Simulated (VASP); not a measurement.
# FeSi (P2_13) in VASP: further runs, part 2 of 2

VASP 6.6.1. Earlier steps stand in the parts before.

## 3. Relaxation of cell and atoms, PBEsol, target pressure 50.7 GPa, at which the enthalpy is minimised

INCAR

```
ALGO = Normal
EDIFF = 1E-7
EDIFFG = -0.002
ENCUT = 600
GGA = PS
IBRION = 2
ISIF = 3
ISMEAR = 0
LASPH = True
LCHARG = False
LREAL = False
LWAVE = False
NELM = 100
NSW = 80
PREC = Accurate
PSTRESS = 507.0
SIGMA = 0.01
```

KPOINTS

```
k-points
0
Gamma
  8 8 8
```

POSCAR

```
FeSi
1.0
    4.1883415281      0.0000000000      0.0000000000
    0.0000000000      4.1883415281      0.0000000000
    0.0000000000      0.0000000000      4.1883415281
Fe Si
4 4
Direct
    0.1416827871      0.1416827871      0.1416827871
    0.3583172129      0.8583172129      0.6416827871
    0.6416827871      0.3583172129      0.8583172129
    0.8583172129      0.6416827871      0.3583172129
    0.8433891261      0.8433891261      0.8433891261
    0.6566108739      0.1566108739      0.3433891261
    0.3433891261      0.6566108739      0.1566108739
    0.1566108739      0.3433891261      0.6566108739
```

Potentials or basis: VASP PAW PBE potentials, release 64 (Fe, Si).

Launch:

```console
> cat potpaw_PBE.64/Fe/POTCAR potpaw_PBE.64/Si/POTCAR > POTCAR
> mpirun -np 1 vasp_std > vasp.out
```

OUTCAR:

```text
EDIFF = 1E-7
   EDIFFG = -0.002
   ENCUT = 600
   GGA = PS
   IBRION = 2
   ISIF = 3
   ISMEAR = 0
   LASPH = True
   LREAL = False
   NELM = 100
   NSW = 80
   PREC = Accurate
   PSTRESS = 507.0

 ion  position               nearest neighbor table
   1  0.142  0.142  0.142-   5 2.16   6 2.20   7 2.20   8 2.20   7 2.32   8 2.32   6 2.32   2 2.57
                             4 2.57   2 2.57   4 2.57   3 2.57   3 2.57
   2  0.358  0.858  0.642-   6 2.16   5 2.20   7 2.20   8 2.20   7 2.32   8 2.32   5 2.32   1 2.57
                             3 2.57   1 2.57   3 2.57   4 2.57   4 2.57
   3  0.642  0.358  0.858-   7 2.16   6 2.20   5 2.20   8 2.20   8 2.32   6 2.32   5 2.32   4 2.57
                             2 2.57   2 2.57   4 2.57   1 2.57   1 2.57
   4  0.858  0.642  0.358-   8 2.16   6 2.20   7 2.20   5 2.20   6 2.32   5 2.32   7 2.32   3 2.57
                             1 2.57   1 2.57   3 2.57   2 2.57   2 2.57
   5  0.843  0.843  0.843-   1 2.16   2 2.20   3 2.20   4 2.20   3 2.32   4 2.32   2 2.32   6 2.59
                             7 2.59   8 2.59   6 2.59   8 2.59   7 2.59
   6  0.657  0.157  0.343-   2 2.16   1 2.20   3 2.20   4 2.20   3 2.32   4 2.32   1 2.32   8 2.59
                             5 2.59   5 2.59   7 2.59   7 2.59   8 2.59
   7  0.343  0.657  0.157-   3 2.16   2 2.20   1 2.20   4 2.20   4 2.32   2 2.32   1 2.32   8 2.59
                             5 2.59   8 2.59   6 2.59   6 2.59   5 2.59
   8  0.157  0.343  0.657-   4 2.16   2 2.20   3 2.20   1 2.20   2 2.32   1 2.32   3 2.32   7 2.59
[... 205 lines left out ...]
  FORCE on cell =-STRESS in cart. coord.  units (eV):
  Direction    XX          YY          ZZ          XY          YZ          ZX
  --------------------------------------------------------------------------------------
  -------------------------------------------------------------------------------------
  Total       23.8766841     23.8766841     23.8766841     -0.0000000      0.0000000      0.0000000
  in kB      520.6649376    520.6649376    520.6649376     -0.0000000      0.0000000      0.0000000
  external PRESSURE =      13.6649376 kB  Pullay stress =     507.0000000 kB
[... 207 lines left out ...]
--------------------------------------- Ionic step        6  -------------------------------------------

 number of electron      48.0000005 magnetization

 Free energy of the ion-electron system (eV)
  ---------------------------------------------------
  ext. energy  EPLUGINS =         0.00000000
  ---------------------------------------------------
  free energy    TOTEN  =       -62.18599692 eV

  energy without entropy =      -62.18599692  energy(sigma->0) =      -62.18599692

 E-fermi :  12.1482     XC(G=0): -13.8081

 val. band max:       12.0970391349   @ k =   0.5000   0.0000   0.0000
 cond. band min:      12.2286320688   @ k =   0.3750   0.1250   0.1250
 fundamental gap:      0.1315929339
 Fermi energy:        12.1482039463

 k-point     1 :       0.0000    0.0000    0.0000
  band No.  band energies     occupation
      1      -2.6242      2.00000
      2       3.3205      2.00000
      3       3.3205      2.00000
      4       3.3205      2.00000
      5       6.2343      2.00000
      6       6.2343      2.00000
[... 757 lines left out ...]
     28      14.8963      0.00000
     29      15.2918      0.00000

 [... further k-points ...]
[... 5 lines left out ...]
  --------------------------------------------------------------------------------------
  -------------------------------------------------------------------------------------
  Total       23.3186688     23.3186688     23.3186688      0.0000000     -0.0000000      0.0000000
  in kB      507.0083029    507.0083029    507.0083029      0.0000000     -0.0000000      0.0000000
  external PRESSURE =       0.0083029 kB  Pullay stress =     507.0000000 kB
[... 27 lines left out ...]
  energy  without entropy=      -62.1859969247  energy(sigma->0) =      -62.18599692

  enthalpy is  TOTEN    =       -38.8677100255 eV   P V=       23.3182868993

 reached required accuracy - stopping structural energy minimisation
```

OSZICAR:

```text
N       E                     dE             d eps       ncg     rms          rms(c)
DAV:   1     0.402776101402E+03    0.40278E+03   -0.22513E+04  2610   0.217E+03
DAV:   2    -0.249516131139E+02   -0.42773E+03   -0.41526E+03  2610   0.460E+02
DAV:   3    -0.682002433664E+02   -0.43249E+02   -0.40040E+02  3421   0.168E+02
[... 49 lines left out ...]
DAV:   6    -0.621852983722E+02    0.58074E-07   -0.26692E-07  1855   0.644E-03
   5 F= -.38867708E+02 E0= -.38867708E+02  d E =-.104123E-03
       N       E                     dE             d eps       ncg     rms          rms(c)
DAV:   1    -0.621859966369E+02   -0.69821E-03   -0.30254E-04  2610   0.107E-01    0.547E-03
DAV:   2    -0.621859970148E+02   -0.37794E-06   -0.82907E-06  4028   0.267E-02    0.317E-03
DAV:   3    -0.621859969247E+02    0.90051E-07   -0.94725E-07  3278   0.129E-02
   6 F= -.38867710E+02 E0= -.38867710E+02  d E =-.106361E-03
```

CONTCAR:

```text
FeSi
   1.00000000000000
     4.1924358061245579    0.0000000000000000   -0.0000000000000000
    -0.0000000000000000    4.1924358061245579    0.0000000000000000
     0.0000000000000000    0.0000000000000000    4.1924358061245579
  Fe              Si
     4     4
Direct
     0.1419128024281146    0.1419128024281146    0.1419128024281146
     0.3580871975718855    0.8580871975718855    0.6419128024281145
     0.6419128024281145    0.3580871975718855    0.8580871975718855
     0.8580871975718855    0.6419128024281145    0.3580871975718855
     0.8431806465402174    0.8431806465402174    0.8431806465402174
     0.6568193534597826    0.1568193534597827    0.3431806465402172
     0.3431806465402172    0.6568193534597826    0.1568193534597827
     0.1568193534597827    0.3431806465402172    0.6568193534597826

  0.00000000E+00  0.00000000E+00  0.00000000E+00
  0.00000000E+00  0.00000000E+00  0.00000000E+00
  0.00000000E+00  0.00000000E+00  0.00000000E+00
  0.00000000E+00  0.00000000E+00  0.00000000E+00
  0.00000000E+00  0.00000000E+00  0.00000000E+00
  0.00000000E+00  0.00000000E+00  0.00000000E+00
  0.00000000E+00  0.00000000E+00  0.00000000E+00
  0.00000000E+00  0.00000000E+00  0.00000000E+00
```

It took 8.8 min on 1 thread of Intel Xeon 8259CL, shared host; peak memory 0.27 GiB.

Results:

```yaml
Free_energy: -62.1860 eV
Relaxed_volume: 9.21 Å³/atom
Relaxed_cell: a = 4.192 Å, b = 4.192 Å, c = 4.192 Å, α = 90.00°, β = 90.00°, γ = 90.00°
Space_group_after_relaxing_to_0.1_Å: P2_13 (No. 198)
Energy_change_on_relaxing_the_run_minimises_the_enthalpy: -8.7 meV/atom
Ionic_steps: 6
Pressure_after_relaxing: 50.7 GPa
Band_gap_on_the_k_mesh: 0.13 eV (least direct gap 0.17 eV)
```

The path:
```tsv
step	energy change (eV)	largest force (eV/Å)	pressure (GPa)	volume (Å³)
1	0.0000	0.0527	52.07	73.47
2	-0.2581	0.0482	46.85	74.31
3	-0.0728	0.0271	50.63	73.70
4	-0.0743	0.0269	50.60	73.70
5	-0.0687	0.0060	50.68	73.69
6	-0.0694	0.0019	50.70	73.69
```

Final structure:
```cif
data_structure
_symmetry_space_group_name_H-M 'P 1'
_symmetry_Int_Tables_number 1
_cell_length_a 4.1924
_cell_length_b 4.1924
_cell_length_c 4.1924
_cell_angle_alpha 90.000
_cell_angle_beta 90.000
_cell_angle_gamma 90.000
_cell_volume 73.69
loop_
_atom_site_label
_atom_site_type_symbol
_atom_site_fract_x
_atom_site_fract_y
_atom_site_fract_z
_atom_site_occupancy
Fe1 Fe 0.14191 0.14191 0.14191 1
Fe2 Fe 0.35809 0.85809 0.64191 1
Fe3 Fe 0.64191 0.35809 0.85809 1
Fe4 Fe 0.85809 0.64191 0.35809 1
Si1 Si 0.84318 0.84318 0.84318 1
Si2 Si 0.65682 0.15682 0.34318 1
Si3 Si 0.34318 0.65682 0.15682 1
Si4 Si 0.15682 0.34318 0.65682 1
```

Caveat: the cell is relaxed towards a set pressure, so the run minimises the enthalpy, not the energy; the PAW data sets were made with another functional, which shifts forces and pressure a little. A k mesh can miss the band edges.

## 4. Single point, PBEsol

This run uses another cell than the first one, of 10.67 Å³/atom.

INCAR

```
SYSTEM = FeSi
PREC = Accurate
ENCUT = 520
EDIFF = 1E-6
ISMEAR = 0
SIGMA = 0.01
LREAL = .FALSE.
LASPH = .TRUE.
NELM = 80
ALGO = Normal
ISIF = 2
LWAVE = .FALSE.
LCHARG = .FALSE.
GGA = PS
NBANDS = 34
```

KPOINTS

```
regular mesh
0
G
  8 8 8
  0 0 0
```

POSCAR

```
FeSi
1.0
    4.4033431758      0.0000000000      0.0000000000
    0.0000000000      4.4033431758      0.0000000000
    0.0000000000      0.0000000000      4.4033431758
Fe Si
4 4
Direct
    0.1368676577      0.1368676577      0.1368676577
    0.3631323423      0.8631323423      0.6368676577
    0.6368676577      0.3631323423      0.8631323423
    0.8631323423      0.6368676577      0.3631323423
    0.8409920574      0.8409920574      0.8409920574
    0.6590079426      0.1590079426      0.3409920574
    0.3409920574      0.6590079426      0.1590079426
    0.1590079426      0.3409920574      0.6590079426
```

Launch:

```console
> cat potpaw_PBE.64/Fe/POTCAR potpaw_PBE.64/Si/POTCAR > POTCAR
> mpirun -np 1 vasp_std > vasp.out
```

Run time: 72 s. Hardware: 1 thread of Intel Xeon 6975P-C (Granite Rapids), shared host; peak memory 0.25 GiB.

Results (log left out):

* Free energy: -63.8219 eV
* Pressure: 0.7 GPa
* Largest force: 0.046 eV/Å
* Band gap on the k mesh: 0.14 eV (least direct gap 0.16 eV)

Forces in eV/Å, atoms in the order of the input:
```
Fe   0.027  0.027  0.027
Fe  -0.027 -0.027  0.027
Fe   0.027 -0.027 -0.027
Fe  -0.027  0.027 -0.027
Si   0.004  0.004  0.004
Si  -0.004 -0.004  0.004
Si   0.004 -0.004 -0.004
Si  -0.004  0.004 -0.004
```

Levels at points of the mesh, in eV from the valence-band top:
```csv
k point,band 20,band 21,band 22,band 23,band 24,band 25,band 26,band 27,band 28,band 29
"(0.00, 0.00, 0.00)",-0.29,-0.29,-0.29,-0.04,-0.04,0.68,0.68,0.68,3.20,3.20
"(0.50, 0.00, 0.00)",-1.30,-0.39,-0.39,-0.01,-0.01,0.18,0.18,1.77,1.77,2.36
"(0.50, 0.50, 0.00)",-1.33,-1.06,-1.06,-0.37,-0.37,0.65,0.65,1.35,1.35,2.85
"(0.50, 0.50, 0.50)",-0.77,-0.69,-0.69,-0.69,-0.69,0.49,0.49,0.49,0.49,5.85
```

Caveat: the PAW data sets were made with another functional, which shifts forces and pressure a little. Spin polarisation is off, so any magnetic state and its effect on volume and gap are missing.

## 5. Overview

| task | cell | k mesh | cutoff (eV) | smearing | gap on the mesh (eV) | pressure (GPa) | largest force (eV/Å) |
| --- | --- | --- | --- | --- | --- | --- | --- |
| relaxation of cell and atoms | relaxed to 50.7 GPa from a = 4.188 Å, 8 atoms, atomic positions A | 6 × 6 × 6 | 600 | gaussian 0.1 eV | 0.14 | 50.6 | 0.03 |
| relaxation of cell and atoms | relaxed to 50.7 GPa from a = 4.188 Å, 8 atoms, atomic positions A | 8 × 8 × 8 | 600 | gaussian 0.01 eV | 0.13 | 50.7 | - |
| single point | a = 4.403 Å, 8 atoms, atomic positions B | 8 × 8 × 8 | 520 | gaussian 0.01 eV | 0.14 | 0.7 | 0.05 |

Alike in all rows: level PBEsol; potentials or basis VASP PAW PBE potentials, release 64 (Fe, Si); no spin polarisation.

Caveats: the PAW data sets were made with another functional, which shifts forces and pressure a little; the cell is relaxed towards a set pressure, so the run minimises the enthalpy, not the energy (at least some runs); the relaxation stopped at a loose force limit of 0.05 eV/Å, so its end isn't a converged minimum (at least some runs).

Total energies depend on the potentials used, so only differences within one code and one set of settings carry meaning.
